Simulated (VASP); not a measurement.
# Si (P6_3/mmc) in VASP: a series of runs

Runs on Si. Level: PBE. Tasks: single point.

All numbers are computed with VASP 6.6.1; they aren't measurements. Logs are shortened: lines on timing, memory, paths and dates and some standing lists are left out, and cuts for length are marked.

### Step 1. The structure

It takes space group P6_3/mmc (No. 194, hexagonal). Conventional cell: a = 2.371 Å, b = 2.371 Å, c = 4.009 Å, α = 90.00°, β = 90.00°, γ = 120.00°. Around Si (site symmetry -6m2) lie 12 Si at 2.37 to 2.43 Å.

This isn't the form of Si at room conditions, which is diamond.

### Step 2. Single point, PBE

Input file INCAR:

```
SYSTEM = Si
ALGO = Normal
EDIFF = 1E-6
ENCUT = 520
GGA = PE
ISIF = 2
ISMEAR = 0
LASPH = .TRUE.
LCHARG = .FALSE.
LREAL = .FALSE.
LWAVE = .FALSE.
NBANDS = 11
NELM = 100
PREC = Accurate
SIGMA = 0.05
```

Input file KPOINTS:

```
k-points
0
G
  22 22 12
  0 0 0
```

Input file POSCAR:

```
Si
1.0
    2.3710468205      0.0000000000      0.0000000000
   -1.1855234103      2.0533867801      0.0000000000
    0.0000000000      0.0000000000      4.0086532473
Si
2
Direct
    0.3333333333      0.6666666667      0.2500000000
    0.6666666667      0.3333333333      0.7500000000
```

Potentials or basis: VASP PAW PBE potentials, release 64 (Si).

The run is started by

```bash
cat potpaw_PBE.64/Si/POTCAR > POTCAR
mpirun -np 1 vasp_std > vasp.out
```

OUTCAR:

```text
SYSTEM = Si
   EDIFF = 1E-6
   ENCUT = 520
   GGA = PE
   ISIF = 2
   ISMEAR = 0
   LASPH = .TRUE.
   LREAL = .FALSE.
   NELM = 100
   PREC = Accurate

 ion  position               nearest neighbor table
   1  0.333  0.667  0.250-   2 2.43   2 2.43   2 2.43   2 2.43   2 2.43   2 2.43
   2  0.667  0.333  0.750-   1 2.43   1 2.43   1 2.43   1 2.43   1 2.43   1 2.43

  LATTYP: Found a hexagonal cell.
 ALAT       =     2.3710468205
 C/A-ratio  =     1.6906681102

  Lattice vectors:

 A1 = (   2.3710468205,   0.0000000000,   0.0000000000)
 A2 = (  -1.1855234103,   2.0533867801,   0.0000000000)
 A3 = (   0.0000000000,   0.0000000000,   4.0086532473)

Analysis of symmetry for initial positions (statically):
=====================================================================
 Subroutine PRICEL returns:
 Original cell was already a primitive cell.

 Routine SETGRP: Setting up the symmetry group for a
 hexagonal supercell.

 Subroutine GETGRP returns: Found 24 space group operations
 (whereof 12 operations were pure point group operations)
 out of a pool of 24 trial point group operations.

The static configuration has the point symmetry D_3d.
 The point group associated with its full space group is D_6h.

Analysis of symmetry for dynamics (positions and initial velocities):
=====================================================================
 Subroutine PRICEL returns:
 Original cell was already a primitive cell.

 Routine SETGRP: Setting up the symmetry group for a
 hexagonal supercell.

 Subroutine GETGRP returns: Found 24 space group operations
 (whereof 12 operations were pure point group operations)
 out of a pool of 24 trial point group operations.

The dynamic configuration has the point symmetry D_3d.
 The point group associated with its full space group is D_6h.

 Subroutine INISYM returns: Found 24 space group operations
 (whereof 12 operations are pure point group operations),
 and found     1 'primitive' translations

----------------------------------------------------------------------------------------

                                     Primitive cell

  volume of cell :      19.5168

  direct lattice vectors                    reciprocal lattice vectors
     2.371046821  0.000000000  0.000000000     0.421754641  0.243500155  0.000000000
    -1.185523410  2.053386780  0.000000000     0.000000000  0.487000311  0.000000000
     0.000000000  0.000000000  4.008653247     0.000000000  0.000000000  0.249460339

  length of vectors
     2.371046821  2.371046821  4.008653247     0.487000311  0.487000311  0.249460339

  position of ions in fractional coordinates (direct lattice)
     0.333333333  0.666666667  0.250000000
     0.666666667  0.333333333  0.750000000

  ion indices of the primitive-cell ions
   primitive index   ion index
                 1           1
                 2           2

----------------------------------------------------------------------------------------

 KPOINTS: k-points

Automatic generation of k-mesh.
 Grid dimensions read from file:
 generate k-points for:   22   22   12

 Generating k-lattice:

  Cartesian coordinates                     Fractional coordinates (reciprocal lattice)
     0.019170665  0.011068189  0.000000000     0.045454545  0.000000000  0.000000000
     0.000000000  0.022136378  0.000000000     0.000000000  0.045454545  0.000000000
     0.000000000  0.000000000  0.020788362     0.000000000  0.000000000  0.083333333

  Length of vectors
     0.022136378  0.022136378  0.020788362

  Shift w.r.t. Gamma in fractional coordinates (k-lattice)
     0.000000000  0.000000000  0.000000000

 Subroutine IBZKPT returns following result:
 ===========================================

 Found    364 irreducible k-points:

 Following reciprocal coordinates:
            Coordinates               Weight
  0.000000  0.000000  0.000000      1.000000
  0.045455 -0.000000  0.000000      6.000000
  0.090909 -0.000000  0.000000      6.000000
  0.136364 -0.000000  0.000000      6.000000
  0.181818  0.000000  0.000000      6.000000
  0.227273 -0.000000  0.000000      6.000000
[... 16 lines left out ...]
  0.090909  0.090909  0.000000      6.000000
  0.136364  0.090909  0.000000     12.000000
 [... further k-points ...]
   k-points           NKPTS =    364   k-points in BZ     NKDIM =    364   number of bands    NBANDS=     11
   number of dos      NEDOS =    301   number of ions     NIONS =      2
   total plane-waves  NPLWV =   9720
   dimension x,y,z NGX =    18 NGY =   18 NGZ =   30
   dimension x,y,z NGXF=    36 NGYF=   36 NGZF=   60
   ions per type =               2
   NGX,Y,Z   is equivalent  to a cutoff of  12.62, 12.62, 12.44 a.u.
   NGXF,Y,Z  is equivalent  to a cutoff of  25.24, 25.24, 24.88 a.u.
 SYSTEM =  Si
   PREC   = accura    normal or accurate (medium, high low for compatibility)
   ISTART =      0    job   : 0-new  1-cont  2-samecut
   ICHARG =      2    charge: 1-file 2-atom 10-const
   ISPIN  =      1    spin polarized calculation?
   LNONCOLLINEAR =      F non collinear calculations
   LSORBIT =      F    spin-orbit coupling
   LASPH  =      T    aspherical Exc in radial PAW
   ENCUT  =  520.0 eV  38.22 Ry    6.18 a.u.   4.41  4.41  7.45*2*pi/ulx,y,z
   NELM   =    100;   NELMIN=  2; NELMDL= -5     # of ELM steps
   EDIFF  = 0.1E-05   stopping-criterion for ELM
   LREAL  =      F    real-space projection
   EDIFFG = 0.1E-04   stopping-criterion for IOM
   NSW    =      0    number of steps for IOM
   IBRION =     -1    ionic relax: 0-MD 1-quasi-New 2-CG
   NFREE  =      0    steps in history (QN), initial steepest desc. (CG)
   ISIF   =      2    stress and relaxation
   ISYM   =      2    0-nonsym 1-usesym 2-fastsym
   POTIM  = 0.5000    time-step for ionic-motion
   TEBEG  =    0.0;   TEEND  =   0.0 temperature during run
   PSTRESS=    0.0 pullay stress
   NELECT =       8.0000    total number of electrons
   NUPDOWN=      -1.0000    fix difference up-down
   EMIN   =  10.00;   EMAX   =-10.00  energy-range for DOS
   EFERMI =   0.00;   METHOD = LEGACY
   ISMEAR =     0;   SIGMA  =   0.05  broadening in eV -4-tet -1-fermi 0-gaus
   EFERMI_NEDOS =   21; number of points for ismear=-14 and -15
   IALGO  =     38    algorithm
   IMIX   =      4    mixing-type and parameters
     AMIX     =   0.40;   BMIX     =  1.00
     AMIX_MAG =   1.60;   BMIX_MAG =  1.00
  volume/ion in A,a.u.               =       9.76        65.85
  Fermi-wavevector in a.u.,A,eV,Ry     =   1.216097  2.298091 20.121560  1.478893
  Thomas-Fermi vector in A             =   2.351463
   LORBIT       =      0    0 simple, 1 ext, 2 COOP (PROOUT), +10 PAW based schemes
   GGA     = PE    functional components
   LHFCALC =     F    Hartree Fock is set to
   AEXX    =    0.0000 exact exchange contribution
   IVDW    =     0    specifies the selected vdW correction
   LEPSILON=     F    determine dielectric tensor
   LRPA    =     F    only Hartree local field effects (RPA)
 non-spin polarized calculation
 Gauss-broadening in eV      SIGMA  =   0.05
  energy-cutoff  :      520.00
  volume of cell :       19.52
 maximum number of plane-waves:       549
 NGX is ok and might be reduce to    18
   NGX =  9   NGY =  9   NGZ = 15

 number of electron       8.0000000 magnetization

 Free energy of the ion-electron system (eV)
  ---------------------------------------------------
  ext. energy  EPLUGINS =         0.00000000
  ---------------------------------------------------
  free energy    TOTEN  =        -8.21067578 eV

  energy without entropy =       -8.20983569  energy(sigma->0) =       -8.21025574

 E-fermi :  16.1585     XC(G=0): -12.8594

 val. band max:       16.1528480034   @ k =   0.2727   0.0455   0.3333
 cond. band min:      16.1607444556   @ k =   0.2727   0.0909   0.3333
 fundamental gap:      0.0078964523
 Fermi energy:        16.1584774122

 k-point     1 :       0.0000    0.0000    0.0000
  band No.  band energies     occupation
      1      -2.3614      2.00000
      2       6.2098      2.00000
      3       6.6644      2.00000
      4      28.4745      0.00000
      5      28.4745      0.00000
      6      28.4801      0.00000
      7      28.4801      0.00000
      8      28.4868      0.00000
      9      31.7761      0.00000
     10      33.5532      0.00000
     11      34.7103      0.00000

 k-point     2 :       0.0455   -0.0000    0.0000
  band No.  band energies     occupation
      1      -2.2904      2.00000
      2       6.2756      2.00000
      3       6.7323      2.00000
      4      26.5257      0.00000
      5      27.2652      0.00000
      6      28.2519      0.00000
      7      29.5644      0.00000
      8      29.7817      0.00000
      9      31.8007      0.00000
     10      33.7850      0.00000
     11      34.1736      0.00000

 k-point     3 :       0.0909   -0.0000    0.0000
  band No.  band energies     occupation
      1      -2.0775      2.00000
      2       6.4732      2.00000
      3       6.9349      2.00000
      4      24.2379      0.00000
      5      26.1629      0.00000
      6      27.6010      0.00000
      7      29.7153      0.00000
      8      31.0914      0.00000
      9      31.6040      0.00000
     10      32.5065      0.00000
     11      32.5728      0.00000

 k-point     4 :       0.1364   -0.0000    0.0000
  band No.  band energies     occupation
      1      -1.7234      2.00000
      2       6.8024      2.00000
      3       7.2701      2.00000
      4      21.8967      0.00000
      5      25.1757      0.00000
      6      26.6307      0.00000
      7      29.1500      0.00000
      8      29.7332      0.00000
      9      31.7666      0.00000
     10      31.7849      0.00000
     11      32.3795      0.00000

 k-point     5 :       0.1818    0.0000    0.0000
  band No.  band energies     occupation
      1      -1.2291      2.00000
      2       7.2635      2.00000
      3       7.7330      2.00000
      4      19.6027      0.00000
      5      24.3052      0.00000
      6      25.4188      0.00000
      7      27.4920      0.00000
      8      28.1008      0.00000
      9      31.4006      0.00000
     10      31.5336      0.00000
     11      31.9970      0.00000
[... 211 lines left out ...]
 k-point    21 :       0.4091    0.0455    0.0000
  band No.  band energies     occupation
      1       3.9599      2.00000
      2       8.2708      2.00000
      3      12.1801      2.00000
      4      13.0353      2.00000
      5      16.6852      0.00000
      6      16.9688      0.00000
      7      20.7456      0.00000
      8      25.3742      0.00000
      9      27.9865      0.00000
     10      28.2842      0.00000
     11      32.2376      0.00000

 k-point    22 :       0.4545    0.0455    0.0000
  band No.  band energies     occupation
      1       5.3051      2.00000
      2       6.7557      2.00000
      3      13.3944      2.00000
      4      14.0776      2.00000
      5      15.2078      2.00000
      6      15.6969      2.00000
      7      20.5751      0.00000
      8      25.2416      0.00000
      9      27.8502      0.00000
     10      28.1880      0.00000
     11      32.2010      0.00000

 k-point    23 :       0.0909    0.0909    0.0000
  band No.  band energies     occupation
      1      -1.5113      2.00000
      2       7.0000      2.00000
      3       7.4696      2.00000
      4      21.8451      0.00000
      5      22.2928      0.00000
      6      28.9200      0.00000
      7      29.1532      0.00000
      8      29.2761      0.00000
      9      29.6458      0.00000
     10      31.0116      0.00000
     11      31.5964      0.00000

 k-point    24 :       0.1364    0.0909    0.0000
  band No.  band energies     occupation
      1      -1.0177      2.00000
      2       7.4612      2.00000
      3       7.9295      2.00000
      4      19.7397      0.00000
      5      21.1624      0.00000
      6      27.3578      0.00000
      7      27.4252      0.00000
      8      28.7645      0.00000
      9      29.5052      0.00000
     10      29.6644      0.00000
     11      32.0126      0.00000

 [... further k-points ...]

------------------------ aborting loop because EDIFF is reached ----------------------------------------

  FORCE on cell =-STRESS in cart. coord.  units (eV):
  Direction    XX          YY          ZZ          XY          YZ          ZX
  --------------------------------------------------------------------------------------
  -------------------------------------------------------------------------------------
  Total        9.9466490      9.9466490      9.9606938     -0.0000000      0.0000000     -0.0000000
  in kB      816.5409899    816.5409899    817.6939603     -0.0000000      0.0000000     -0.0000000
  external PRESSURE =     816.9253134 kB  Pullay stress =       0.0000000 kB

 VOLUME and BASIS-vectors are now :
 -----------------------------------------------------------------------------
  energy-cutoff  :      520.00
  volume of cell :       19.52
      direct lattice vectors                 reciprocal lattice vectors
     2.371046821  0.000000000  0.000000000     0.421754641  0.243500155  0.000000000
    -1.185523410  2.053386780  0.000000000     0.000000000  0.487000311  0.000000000
     0.000000000  0.000000000  4.008653247     0.000000000  0.000000000  0.249460339

 POSITION                                       TOTAL-FORCE (eV/Angst)
 -----------------------------------------------------------------------------------
     -0.00000      1.36892      1.00216        -0.000000      0.000000      0.000000
      1.18552      0.68446      3.00649         0.000000     -0.000000      0.000000
 -----------------------------------------------------------------------------------
    total drift:                                0.000000     -0.000000     -0.000000

  FREE ENERGIE OF THE ION-ELECTRON SYSTEM (eV)
  ---------------------------------------------------
  free  energy   TOTEN  =        -8.2106757810 eV

  energy  without entropy=       -8.2098356946  energy(sigma->0) =       -8.21025574
```

Run time: 25 s. Hardware: 1 thread of AMD EPYC 9R45 (Zen 5), shared host; peak memory 0.14 GiB.

What came out:

* Free energy: -8.2107 eV
* Pressure: 81.7 GPa
* Band gap on the k mesh: none (metal or under the smearing width)

Levels at points of the mesh, in eV from the Fermi level:
```
           k point  band 2  band 3  band 4  band 5  band 6  band 7
(0.00, 0.00, 0.00)   -9.95   -9.49   12.32   12.32   12.32   12.32
(0.50, 0.00, 0.00)  -10.17   -2.46   -1.82   -1.38   -0.75    5.31
(0.00, 0.00, 0.50)  -16.28    0.72    0.72   13.34   13.34   13.34
(0.50, 0.00, 0.50)   -8.68   -7.24   -7.24    6.78    6.78    7.17
```

Caveat: the pressure on the cell as given is tens of GPa.

### Step 3. Single point, PBE

This run uses another cell than the first one, of 13.78 Å³/atom, 1.412 times its volume.

Input file INCAR:

```
  ALGO = Normal
  EDIFF = 1E-6
  ENCUT = 520
  GGA = PE
  ISIF = 2
  ISMEAR = 0
  LASPH = True
  LCHARG = False
  LREAL = False
  LWAVE = False
  NBANDS = 11
  NELM = 80
  PREC = Accurate
  SIGMA = 0.05
```

Input file KPOINTS:

```
k-points
0
Gamma
  20 20 10
```

Input file POSCAR:

```
Si
1.0
    2.6534824098      0.0000000000      0.0000000000
   -1.3267412049      2.2979831754      0.0000000000
    0.0000000000      0.0000000000      4.5186493929
Si
2
Direct
    0.3333333333      0.6666666667      0.2500000000
    0.6666666667      0.3333333333      0.7500000000
```

Potentials or basis: VASP PAW PBE potentials, release 64 (Si).

The run is started by

```bash
cat potpaw_PBE.64/Si/POTCAR > POTCAR
mpirun -np 1 vasp_std > vasp.out
```

Run time: 25 s. Hardware: 1 thread of AMD EPYC 9R45 (Zen 5), shared host; peak memory 0.15 GiB.

Results (log left out):

```
Free energy            : -9.8201 eV
Pressure               : 3.8 GPa
Band gap on the k mesh : none (metal or under the smearing width)
```

Levels at points of the mesh, in eV from the Fermi level:
| k point | band 1 | band 2 | band 3 | band 4 | band 5 | band 6 | band 7 | band 8 | band 9 |
| --- | --- | --- | --- | --- | --- | --- | --- | --- | --- |
| (0.00, 0.00, 0.00) | -14.94 | -8.38 | -7.47 | 9.23 | 9.23 | 10.45 | 10.45 | 10.74 | 10.92 |
| (0.50, 0.00, 0.00) | -8.42 | -7.89 | -2.00 | -1.69 | -1.50 | -0.14 | 3.86 | 6.02 | 9.00 |
| (0.00, 0.00, 0.50) | -13.17 | -13.17 | 0.49 | 0.49 | 10.60 | 10.60 | 10.60 | 10.60 | 12.16 |
| (0.50, 0.00, 0.50) | -6.73 | -6.73 | -6.15 | -6.15 | 5.39 | 5.39 | 5.84 | 5.84 | 6.78 |
